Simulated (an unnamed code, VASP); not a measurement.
# CdS in two plane-wave programs

One calculation is typed for both programs; each brings its own data sets and cutoff. How far apart do they land? The cell is taken from a series of VASP runs on this material, whose earlier steps may have relaxed, scaled or displaced it; both programs get it as it stands.

Calculated with the unnamed code; plane waves, with VASP 6.6.1 beside it; band structure at HSE06 and band structure at PBE0.

### Step 1. Set-up

It takes space group Fm-3m (No. 225, cubic). Conventional cell: a = 5.506 Å, b = 5.506 Å, c = 5.506 Å, α = 90.00°, β = 90.00°, γ = 90.00°. Cd has 6 S at 2.75 Å nearest. Nearest to S lie 6 Cd at 2.75 Å. Farther neighbours and most contacts between anions are not listed.

Structure file:

```cif
data_structure
_symmetry_space_group_name_H-M 'P 1'
_symmetry_Int_Tables_number 1
_cell_length_a 3.8937
_cell_length_b 3.8937
_cell_length_c 3.8937
_cell_angle_alpha 60.000
_cell_angle_beta 60.000
_cell_angle_gamma 60.000
_cell_volume 41.74
loop_
_atom_site_label
_atom_site_type_symbol
_atom_site_fract_x
_atom_site_fract_y
_atom_site_fract_z
_atom_site_occupancy
Cd1 Cd 0.00000 0.00000 0.00000 1
S2 S 0.50000 0.50000 0.50000 1
```

### Step 2. VASP: band structure, HSE06

Levels along a path test the potential and the projectors away from the mesh points.

Lines of VASP's logs that name or quote its potential files are left out.

The run reads the wave functions of an earlier VASP run, which isn't shown here.

File INCAR:

```
SYSTEM = CdS
PREC = Accurate
ENCUT = 350
EDIFF = 1E-06
NELM = 100
ISMEAR = 0
SIGMA = 0.03
LREAL = .FALSE.
ALGO = Normal
LHFCALC = .TRUE.
AEXX = 0.25
GGA = PE
HFSCREEN = 0.2
LASPH = .TRUE.
NBANDS = 15
PRECFOCK = Fast
LORBIT = 11
LWAVE = .FALSE.
LCHARG = .FALSE.
KPAR = 4
```

File POSCAR:

```
CdS
1.0
    0.0000000000      2.7532440000      2.7532440000
    2.7532440000      0.0000000000      2.7532440000
    2.7532440000      2.7532440000      0.0000000000
Cd S
1 1
Direct
    0.0000000000      0.0000000000      0.0000000000
    0.5000000000      0.5000000000      0.5000000000
```

File KPOINTS:

```
Automatic mesh
0
Gamma
5 5 5
0 0 0
```

File KPOINTS_OPT:

```
Line mode
10
Line-mode
Reciprocal
  0.00000000   0.00000000   0.00000000 GAMMA
  0.50000000   0.00000000   0.50000000 X

  0.50000000   0.00000000   0.50000000 X
  0.50000000   0.25000000   0.75000000 W

  0.50000000   0.25000000   0.75000000 W
  0.37500000   0.37500000   0.75000000 K

  0.37500000   0.37500000   0.75000000 K
  0.00000000   0.00000000   0.00000000 GAMMA

  0.00000000   0.00000000   0.00000000 GAMMA
  0.50000000   0.50000000   0.50000000 L

  0.50000000   0.50000000   0.50000000 L
  0.62500000   0.25000000   0.62500000 U

  0.62500000   0.25000000   0.62500000 U
  0.50000000   0.25000000   0.75000000 W

  0.50000000   0.25000000   0.75000000 W
  0.50000000   0.50000000   0.50000000 L

  0.50000000   0.50000000   0.50000000 L
  0.37500000   0.37500000   0.75000000 K

  0.62500000   0.25000000   0.62500000 U
  0.50000000   0.00000000   0.50000000 X
```

The projector-augmented-wave data sets are Cd and S (PBE family, release 64).

On the command line:

```console
$ mpirun -np 4 vasp_std
```

Numbers of over 12 decimals in the logs are rounded to 6 here.

Log:

```text
[banner, memory and clock lines left out]
running    4 mpi-ranks, on    1 nodes
 distrk:  each k-point on    1 cores,    4 groups
 distr:  one band on    1 cores,    1 groups

 POSCAR found type information on POSCAR CdS
 POSCAR found :  2 types and       2 ions
 LDA part: xc-table for (Slater+PW92), standard interpolation
 found WAVECAR, reading the header
 POSCAR, INCAR and KPOINTS ok, starting setup
 FFT: planning ... GRIDC
 FFT: planning ... GRID_SOFT
 FFT: planning ... GRID
 reading WAVECAR
 the WAVECAR file was read successfully
 initial charge from wavefunction
 entering main loop
       N       E                     dE             d eps       ncg     rms          rms(c)
DAV:   1    -0.736061872550E+01   -0.73606E+01   -0.11779E+00   321   0.117E+01    0.318E+00
DAV:   2    -0.735244241784E+01    0.81763E-02   -0.76620E-02   349   0.375E+00    0.169E+00
DAV:   3    -0.734410512725E+01    0.83373E-02   -0.15536E-02   377   0.147E+00    0.101E+00
DAV:   4    -0.734311632241E+01    0.98880E-03   -0.27228E-03   363   0.515E-01    0.654E-01
DAV:   5    -0.734296592202E+01    0.15040E-03   -0.30012E-04   356   0.165E-01    0.401E-01
DAV:   6    -0.734288857305E+01    0.77349E-04   -0.24868E-05   370   0.552E-02    0.229E-01
DAV:   7    -0.734285714212E+01    0.31431E-04   -0.10900E-05   335   0.291E-02    0.126E-01
DAV:   8    -0.734284610499E+01    0.11037E-04   -0.42643E-06   349   0.170E-02    0.684E-02
DAV:   9    -0.734284223265E+01    0.38723E-05   -0.11856E-06   227   0.100E-02    0.384E-02
DAV:  10    -0.734284081875E+01    0.14139E-05   -0.47082E-07   185   0.673E-03    0.219E-02
DAV:  11    -0.734284022329E+01    0.59545E-06   -0.17381E-07   185   0.420E-03
   1 F= -.73428402E+01 E0= -.73428402E+01  d E =-.890031E-13
 Start KPOINTS_OPT (optional k-point list driver)
k-point batch [1-10\100]
       N       E                     dE             ncg
DAV:   1     0.287821936042E+03   -0.21458E+04      308
DAV:   2    -0.822005708328E+03   -0.11098E+04      349
DAV:   3    -0.872079043785E+03   -0.50073E+02      377
DAV:   4    -0.872638470294E+03   -0.55943E+00      398
DAV:   5    -0.872642069649E+03   -0.35994E-02      384
DAV:   6    -0.872642098537E+03   -0.28888E-04      370
DAV:   7    -0.872642098940E+03   -0.40366E-06      298
[...]
k-point batch [91-100\100]
       N       E                     dE             ncg
DAV:   1     0.181467034208E+03   -0.54265E+04      316
DAV:   2    -0.869167273613E+03   -0.10506E+04      377
DAV:   3    -0.914652199862E+03   -0.45485E+02      356
DAV:   4    -0.915119784477E+03   -0.46758E+00      384
DAV:   5    -0.915123036165E+03   -0.32517E-02      391
DAV:   6    -0.915123063059E+03   -0.26894E-04      370
DAV:   7    -0.915123063402E+03   -0.34334E-06      290
```

Parts of OUTCAR (step 2):

```text
ion  position               nearest neighbor table
   1  0.000  0.000  0.000-   2 2.75   2 2.75   2 2.75   2 2.75   2 2.75   2 2.75
   2  0.500  0.500  0.500-   1 2.75   1 2.75   1 2.75   1 2.75   1 2.75   1 2.75

  LATTYP: Found a face centered cubic cell.
 ALAT       =     5.5064880000

 Subroutine GETGRP returns: Found 48 space group operations
 (whereof 48 operations were pure point group operations)

The static configuration has the point symmetry O_h .

 Found     10 irreducible k-points:

   k-points           NKPTS =     10   k-points in BZ     NKDIM =    125   number of bands    NBANDS=     15

   dimension x,y,z NGX =    24 NGY =   24 NGZ =   24
   dimension x,y,z NGXF=    48 NGYF=   48 NGZF=   48

   ENCUT  =  350.0 eV  25.72 Ry    5.07 a.u.   5.94  5.94  5.94*2*pi/ulx,y,z

   NELECT =      18.0000    total number of electrons

 k-points in reciprocal lattice and weights: Automatic mesh
   0.00000000  0.00000000  0.00000000       0.008
   0.20000000  0.00000000  0.00000000       0.064
   0.40000000  0.00000000  0.00000000       0.064
   0.20000000  0.20000000  0.00000000       0.048
   0.40000000  0.20000000  0.00000000       0.192
  -0.40000000  0.20000000  0.00000000       0.192
  -0.20000000  0.20000000  0.00000000       0.096
   0.40000000  0.40000000  0.00000000       0.048
  -0.40000000  0.40000000  0.00000000       0.096
  -0.40000000  0.40000000  0.20000000       0.192

  exchange ACFDT corr.  =         0.00000000  see jH, gK, PRB 81, 115126

 average (electrostatic) potential at core
       1 -31.6973       2 -84.0853

 E-fermi :   2.2559

 k-point     1 :       0.0000    0.0000    0.0000
  band No.  band energies     occupation
    ...
      5      -6.6885      2.00000
      6      -6.6884      2.00000
      7       1.3904      2.00000
      8       1.3904      2.00000
      9       1.3904      2.00000
     10       3.9438      0.00000
     11      12.4614      0.00000
     12      12.4614      0.00000
     13      12.4614      0.00000
     14      14.4818      0.00000
    ...

 k-point     2 :       0.2000    0.0000    0.0000
  band No.  band energies     occupation
    ...
      5      -6.6275      2.00000
      6      -6.6274      2.00000
      7      -0.7565      2.00000
      8       1.6106      2.00000
      9       1.6106      2.00000
     10       5.9593      0.00000
     11      10.4543      0.00000
     12      11.3539      0.00000
     13      11.3539      0.00000
     14      13.8143      0.00000
    ...

 k-point     3 :       0.4000    0.0000    0.0000
  band No.  band energies     occupation
    ...
      5      -6.5208      2.00000
      6      -6.5207      2.00000
      7      -2.7680      2.00000
      8       2.0103      2.00000
      9       2.0103      2.00000
     10       6.6458      0.00000
     11       9.4140      0.00000
     12       9.4140      0.00000
     13      10.1959      0.00000
     14      14.8945      0.00000
    ...

  energy-cutoff  :      350.00
  volume of cell :       41.74
      direct lattice vectors                 reciprocal lattice vectors
     0.000000000  2.753244000  2.753244000    -0.181603955  0.181603955  0.181603955
     2.753244000  0.000000000  2.753244000     0.181603955 -0.181603955  0.181603955
     2.753244000  2.753244000  0.000000000     0.181603955  0.181603955 -0.181603955

 POSITION                                       TOTAL-FORCE (eV/Angst)
 -----------------------------------------------------------------------------------
      0.00000      0.00000      0.00000        -0.000000      0.000000      0.000000
      2.75324      2.75324      2.75324         0.000000     -0.000000     -0.000000
 -----------------------------------------------------------------------------------
    total drift:                               -0.000024     -0.000000     -0.000010

  FREE ENERGIE OF THE ION-ELECTRON SYSTEM (eV)
  ---------------------------------------------------
  free  energy   TOTEN  =        -7.3428402233 eV

  energy  without entropy=       -7.3428402233  energy(sigma->0) =       -7.34284022

 total charge
# of ion       s       p       d       tot
------------------------------------------
    1        0.333   0.231   9.610  10.174
    2        1.327   2.401   0.000   3.728
--------------------------------------------------
tot          1.660   2.632   9.610  13.902

[... 3 further parts left out ...]
```

### Step 3. The unnamed code: band structure, HSE06

The unnamed code runs on its default PAW (the set named soft_2) files.

The same cell, functional, mesh and smearing now go to the unnamed code, which takes its cutoff from its data sets.

File input.yaml:

```yaml
crystal:
  lattice:
    - [0.0, 2.753244, 2.753244]
    - [2.753244, 0.0, 2.753244]
    - [2.753244, 2.753244, 0.0]
  atoms:
    - { symbol: Cd, position: [0.0, 0.0, 0.0] }
    - { symbol: S, position: [0.5, 0.5, 0.5] }
hamiltonian:
  xc: { exchange: pbe, correlation: pbe, exx: { coeff: 0.25, omega: 0.2 } }
  pseudopotentials: { kind: paw }
kpoints:
  mp_grid: { grid: [5, 5, 5] }
  band_path:
    path:
      - [0.0, 0.0, 0.0]
      - [0.5, 0.0, 0.5]
      - [0.5, 0.22222, 0.72222]
      - [0.40278, 0.34722, 0.75]
      - [0.20833, 0.20833, 0.41667]
      - [0.125, 0.125, 0.25]
      - [0.27778, 0.27778, 0.27778]
      - [0.55556, 0.38889, 0.55556]
      - [0.58333, 0.25, 0.66667]
      - [0.5, 0.30556, 0.69444]
      - [0.48611, 0.48611, 0.52778]
      - [0.625, 0.25, 0.625]
      - [0.5, 0.0, 0.5]
    npoints: 1
scf:
  occupations: { method: gaussian, width: 0.03 }
  n_extra_bands: 7
output:
  forces: true
  stress: true
  eigenvalues: true
```

On the command line:

```console
$ dft run input.yaml --threads 4 --pin off --max-ram 9216MiB --backend cpu --events-out ev --progress --plain --runs-dir out
```

Log:

```text
Warning: output.stress: scf.convergence.dr2_threshold = 1e-7 eV (the SCF's general default) is looser than the 2e-10 eV advised for a printed stress (1e-10 eV for each atom of the cell: 2). What an SCF threshold leaves in a stress goes as its square root, and in the free energy as the threshold itself, and one threshold admits the most on a small cell: [figures from the program's tests cut] Set scf.convergence.dr2_threshold to 2e-10 eV or tighter. The threshold is an SCF's pass mark: one that does not reach it within its budget of iterations ends unconverged, or closes short of it on a stop that the run arms, and scf.convergence.dr2_threshold's page says what that costs each kind of run
Warning: output.stress: scf.exx.energy_threshold = 1e-6 eV is looser than the 2e-8 eV advised for a stress under a hybrid functional (1e-8 eV for each atom of the cell: 2). Every SCF of the exchange loop can meet its threshold on dr2 while the loop round them stops early: no threshold on dr2 bounds what that leaves in the stress. Set scf.exx.energy_threshold to 2e-8 eV or tighter. The threshold is the loop's pass mark: a loop that does not reach it within its budget of cycles ends unconverged, and scf.exx.energy_threshold's page has the law
scf.n_extra_bands = 7 over 13 filled bands (N_el = 26.0): the run solves 20 bands
Engine: dft, aarch64-unknown-linux-gnu
Pseudopotentials: kind: paw
Pseudopotential: Cd, paw, valence charge 20, recommended cutoff 420 eV (normal), Cd.paw
Pseudopotential: S, paw, valence charge 6, recommended cutoff 420 eV (normal), S.paw
Functional definition: unnamed
  parameter a_1 = 0.25
  parameter omega_1 = 0.2/angstrom
  exchange = pbe_x + (-a_1)*pbe_x_sr(omega_1) + a_1*exact_x_sr(omega_1)
  correlation = pbe_c
Crystal: 2 atoms, lattice volume = 41.741 Å³
Basis set: ecut = 420 eV, 869 PW (Γ), exchange–correlation on 54×54×54 points (8 copies of the dense FFT grid, shifted against one another)
Bands: 20, of which v1, the nominal top of the filled ones, is band 13 counted from 1 (12 counted from 0)
Symmetry: 48 space group operations
Space group: Fm-3m (ITA 225), of the structure as read, at distance tolerance 3.5e-5 Å
k-points: 10 of 125
Non-local potential: Cd, projectors of the file, l = 0: 3, l = 1: 2, l = 2: 2, l = 3: 1
Non-local potential: S, projectors of the file, l = 0: 2, l = 1: 2, l = 2: 2
PAW form: soft (Blöchl's): semilocal exchange-correlation on the pseudo side does not see the compensation charge
PAW frozen core: Cd, regenerated for the run's functional, and the local potential with it (the file was generated under x = pbe(κ = 0.804, μ = 0.219515), c = pbe(β = 0.066725))
PAW frozen core: S, regenerated for the run's functional, and the local potential with it (the file was generated under x = pbe(κ = 0.804, μ = 0.219515), c = pbe(β = 0.066725))
PAW one-centre angular grid: Cd, 590 points (default); XC on 64 Gauss nodes
PAW one-centre angular grid: S, 110 points (default); XC on 64 Gauss nodes
Initial density: superposition of atomic densities (neutral atoms: chi_scale 0, normalization atom), corrected by the library's trained network
Initial wavefunctions: pseudopotential atomic-orbital guess
Functional: x = pbe(κ = 0.804, μ = 0.219515), c = pbe(β = 0.066725), warm-up for x = pbe(κ = 0.804, μ = 0.219515) + 0.25 (exact − pbe) at short range (hse, ω = 0.2 Å⁻¹), c = pbe(β = 0.066725)
SCF iter   1: F=—  HF=-9157.535162 eV  |F-HF|=—  |Δ(HF+E_count)|=         —  Δρ=1.46e-3  dr2=1.34e-3  ethr=1.77e-3  ⟨swp⟩=10.2  Hψ=972  notcnv=0
preconditioner: auto → none  [insulator: Δε(μ)=0.774 eV  Ē_g=15.056 eV  σ=0.030 eV  W_gap=1.00  n_scr=14 (ndim 8)  ℏωp=24.4 eV  f_vac=0.007  D(μ)=0.00/eV (n_scr^D=0)]
SCF iter   2: F=—  HF=-9157.535040 eV  |F-HF|=—  |Δ(HF+E_count)|=   1.22e-4  Δρ=7.71e-4  dr2=1.97e-4  ethr=5.15e-6  ⟨swp⟩=4.6  Hψ=546  notcnv=0  defer=1
SCF iter   3: F=-9157.535038 eV  HF=-9157.535019 eV  |F-HF|=1.91e-5  |Δ(HF+E_count)|=   2.09e-5  Δρ=3.10e-4  dr2=2.51e-5  ethr=7.60e-7  ⟨swp⟩=3.0  Hψ=385  notcnv=0
SCF 1 stopped early in 3 iterations: F = -9157.535038 eV  dr2 = 2.51e-5
  greatest PAW one-centre occupation: 1.000 electrons in one spin orbital (limit 2), on the Cd atom at site 0 (counted from 0), in its partial waves of l = 0
Initial density: handed on by an earlier stage of this run
Initial wavefunctions: those handed on with the density
Functional: x = pbe(κ = 0.804, μ = 0.219515) + 0.25 (exact − pbe) at short range (hse, ω = 0.2 Å⁻¹), c = pbe(β = 0.066725)
Exchange kernel: α = 0.2500, screened, ω = 0.2000 Å⁻¹, Wigner–Seitz truncation, v(0) = 1124.9544 eV·Å³, q-mesh 5×5×5, nearest image of the exchange supercell L = 19.47 Å, pair-density grid 15×15×15, without the augmentation charges, whose exchange is taken in its separable form by FFT convolution over the k-point mesh (sized by the pseudopotential files, 24×24×24 at the most), smooth part of the exact exchange by density-matrix convolution
Frozen-core exchange: fock
SCF iter   1: F=—  HF=-9161.905775 eV  |F-HF|=—  |Δ(HF+E_count)|=         —  Δρ=7.73e-3  dr2=1.72e-2  ethr=9.66e-7  ⟨swp⟩=6.5  Hψ=936  notcnv=0
preconditioner: auto → none  [insulator: Δε(μ)=1.696 eV  Ē_g=17.288 eV  σ=0.030 eV  W_gap=1.00  n_scr=14 (ndim 8)  ℏωp=24.4 eV  f_vac=0.007  D(μ)=0.00/eV (n_scr^D=0)]
SCF iter   2: F=—  HF=-9161.901771 eV  |F-HF|=—  |Δ(HF+E_count)|=   4.00e-3  Δρ=2.84e-3  dr2=2.54e-3  ethr=9.66e-7  ⟨swp⟩=4.0  Hψ=585  notcnv=0
SCF iter   3: F=—  HF=-9161.909920 eV  |F-HF|=—  |Δ(HF+E_count)|=   8.15e-3  Δρ=1.88e-3  dr2=9.81e-4  ethr=9.66e-7  ⟨swp⟩=4.1  Hψ=556  notcnv=0
SCF iter   4: F=—  HF=-9161.909721 eV  |F-HF|=—  |Δ(HF+E_count)|=   1.98e-4  Δρ=3.76e-4  dr2=5.12e-5  ethr=9.66e-7  ⟨swp⟩=3.0  Hψ=410  notcnv=0
SCF iter   5: F=—  HF=-9161.909842 eV  |F-HF|=—  |Δ(HF+E_count)|=   1.21e-4  Δρ=1.79e-4  dr2=1.22e-5  ethr=1.37e-7  ⟨swp⟩=3.0  Hψ=386  notcnv=0
iter 6 solved again at ethr=5.23e-10 eV; its pass at ethr=4.28e-8 eV (dr2=1.36e-7 eV) is discarded
SCF iter   6: F=-9161.909839 eV  HF=-9161.909839 eV  |F-HF|=2.71e-7  |Δ(HF+E_count)|=   2.84e-6  Δρ=2.66e-5  dr2=1.18e-6  ethr=5.23e-10  ⟨swp⟩=4.0  Hψ=890  notcnv=0  defer=4
SCF 2 stopped early in 6 iterations: F = -9161.909839 eV  dr2 = 1.18e-6
  greatest PAW one-centre occupation: 1.001 electrons in one spin orbital (limit 2), on the Cd atom at site 0 (counted from 0), in its partial waves of l = 1
hybrid outer 1: dexx = +9.641e-3 eV, tail = 2.61e-5 eV
Exchange kernel: α = 0.2500, screened, ω = 0.2000 Å⁻¹, Wigner–Seitz truncation, v(0) = 1124.9544 eV·Å³, q-mesh 5×5×5, nearest image of the exchange supercell L = 19.47 Å, pair-density grid 15×15×15, without the augmentation charges, whose exchange is taken in its separable form by FFT convolution over the k-point mesh (sized by the pseudopotential files, 24×24×24 at the most), smooth part of the exact exchange by density-matrix convolution
Frozen-core exchange: fock
SCF iter   1: F=—  HF=-9161.909876 eV  |F-HF|=—  |Δ(HF+E_count)|=         —  Δρ=5.32e-5  dr2=3.01e-7  ethr=5.01e-7  ⟨swp⟩=3.4  Hψ=437  notcnv=0
preconditioner: auto → none  [insulator: Δε(μ)=1.759 eV  Ē_g=17.247 eV  σ=0.030 eV  W_gap=1.00  n_scr=14 (ndim 8)  ℏωp=24.4 eV  f_vac=0.007  D(μ)=0.00/eV (n_scr^D=0)]
SCF iter   2: F=—  HF=-9161.909876 eV  |F-HF|=—  |Δ(HF+E_count)|=   1.47e-8  Δρ=1.84e-5  dr2=7.46e-8  ethr=1.08e-9  ⟨swp⟩=3.5  Hψ=459  notcnv=0
SCF iter   3: F=—  HF=-9161.909876 eV  |F-HF|=—  |Δ(HF+E_count)|=   1.29e-8  Δρ=3.92e-6  dr2=1.61e-8  ethr=2.15e-10  ⟨swp⟩=3.0  Hψ=395  notcnv=0
SCF iter   4: F=-9161.909876 eV  HF=-9161.909876 eV  |F-HF|=3.43e-9  |Δ(HF+E_count)|=   7.26e-8  Δρ=2.58e-6  dr2=4.02e-9  ethr=9.20e-12  ⟨swp⟩=4.0  Hψ=569  notcnv=0
SCF 3 converged in 4 iterations: F = -9161.909876 eV  dr2 = 4.02e-9
  Residual-converged pass: ⟨swp⟩=2.0  Hψ=253  notcnv=0  max |occ|·‖R‖ = 2.3e-6 eV (tolerance 2.4e-6 eV)  dr2=4.02e-9  dr2_onsite=2.35e-10  max |Δocc| = 0.0e0
hybrid outer 2: dexx = +2.150e-7 eV, tail = 3.02e-8 eV, Δε = 2.83e-3 eV (about 1.15e-4 eV left of the loop's levels)
NSCF: frozen V_eff on 13 k-points
hybrid SCF converged: 2 outer / 10 inner (+3 warm-up), last move |dexx| = 2.15e-7 eV, tail = 3.02e-8 eV
Stability not checked: this state was not tested for a lower state beside it, because the functional holds exact exchange (a hybrid, or Hartree-Fock), whose exchange loop this test does not read (fock_operator; see scf.lower_state_search)
Free energy (F): -9161.909876 eV
Frozen-core exchange: fock
Harris-Foulkes:  -9161.909876 eV  (|F-HF|=3.43e-9)
Internal energy: -9161.909876 eV  (E = F + TS)
E sigma→0 (E₀):  -9161.909876 eV
Fermi energy:    9.648871 eV
--- Per-component energies (eV) ---
  E_band       = -511.780673
  E_kinetic    = 611.633333
  E_local      = -3573.124131  (includes V_loc(G=0)·N_el)
  E_nonlocal   = 63.934008
  E_hartree    = 1655.503001
  E_xc         = -218.223413
  E_vxc        = -244.805879  (∫ρ·V_xc dr)
  E_exx        = -99.988962  (= α·E_x^exact, valence–valence)
  E_paw        = -4645.260917  (= ΣΔE_a)
  E_vpaw       = -480.448782  (= ΣTr[D̂ρ^β])
  E_aug_tail   = 0.000016  (compensation charges beyond the density's cutoff)
  E_ewald      = -2955.687317
  E_core_change = -0.695494  (= ΣΔE_core)
  E_smearing   = -0.000000  (= −TS)
  E_closure    = -0.000000  (closes the sum)
  Σ components = -9161.909876   (vs F -9161.909876, Δ=0.00e0)
--- Forces (eV/Å), atoms counted from 1 ---
  atom   1  Cd    -0.00000000     0.00000000     0.00000000
  atom   2  S      0.00000000     0.00000000     0.00000000
  max |Σ_I F_I| component: 4.93e-30 eV/Å
--- Stress (GPa, compression-positive) ---
       -2.130462      -0.000000      -0.000000
        0.000000      -2.130462      -0.000000
        0.000000       0.000000      -2.130462
  P = ⅓ Tr σ = -2.1305 GPa (-21.305 kbar)
--- Band table (eV; the first three rows and the last of 10) ---
  k-point 0: bands = [... 9 lower, -0.0769, 8.0353, 8.0353, 8.0353, 10.6207, 19.0934, 19.0934, 19.0934, ... 3 higher]
  k-point 1: bands = [... 9 lower, -0.0157, 5.9042, 8.2619, 8.2619, 12.6310, 17.0788, 17.9951, 17.9951, ... 3 higher]
  k-point 2: bands = [... 9 lower, 0.0903, 3.9009, 8.6724, 8.6724, 13.3000, 16.0601, 16.0601, 16.8589, ... 3 higher]
  k-point 9: bands = [... 9 lower, 0.4819, 4.7577, 5.9138, 6.8984, 13.0156, 16.2776, 16.9475, 18.6074, ... 3 higher]
```

Elapsed: 21 s, on 4 threads of Arm Neoverse V2, shared host; peak memory 0.83 GiB.

In the SCF lines HF is the Harris–Foulkes energy and dr2 the Hartree energy of the density residual, in eV; the loop may stop once dr2 is under the threshold and the program's other checks hold. Hψ counts applications of the Hamiltonian.

(Part 1 of 2 ends here.)

[Lines on the potential files, build, host, timing and source positions are cut from VASP's logs without a mark.]

[Logs are printed without paths, hosts, clocks, repeated set-up lines and the standing remarks that a program may print on its own settings, such as how far it seeks lower states.]

[Hosts, paths, dates, database ids (printed as entryN), source tags and the programs' standing remarks are cut or masked in the printed files.]
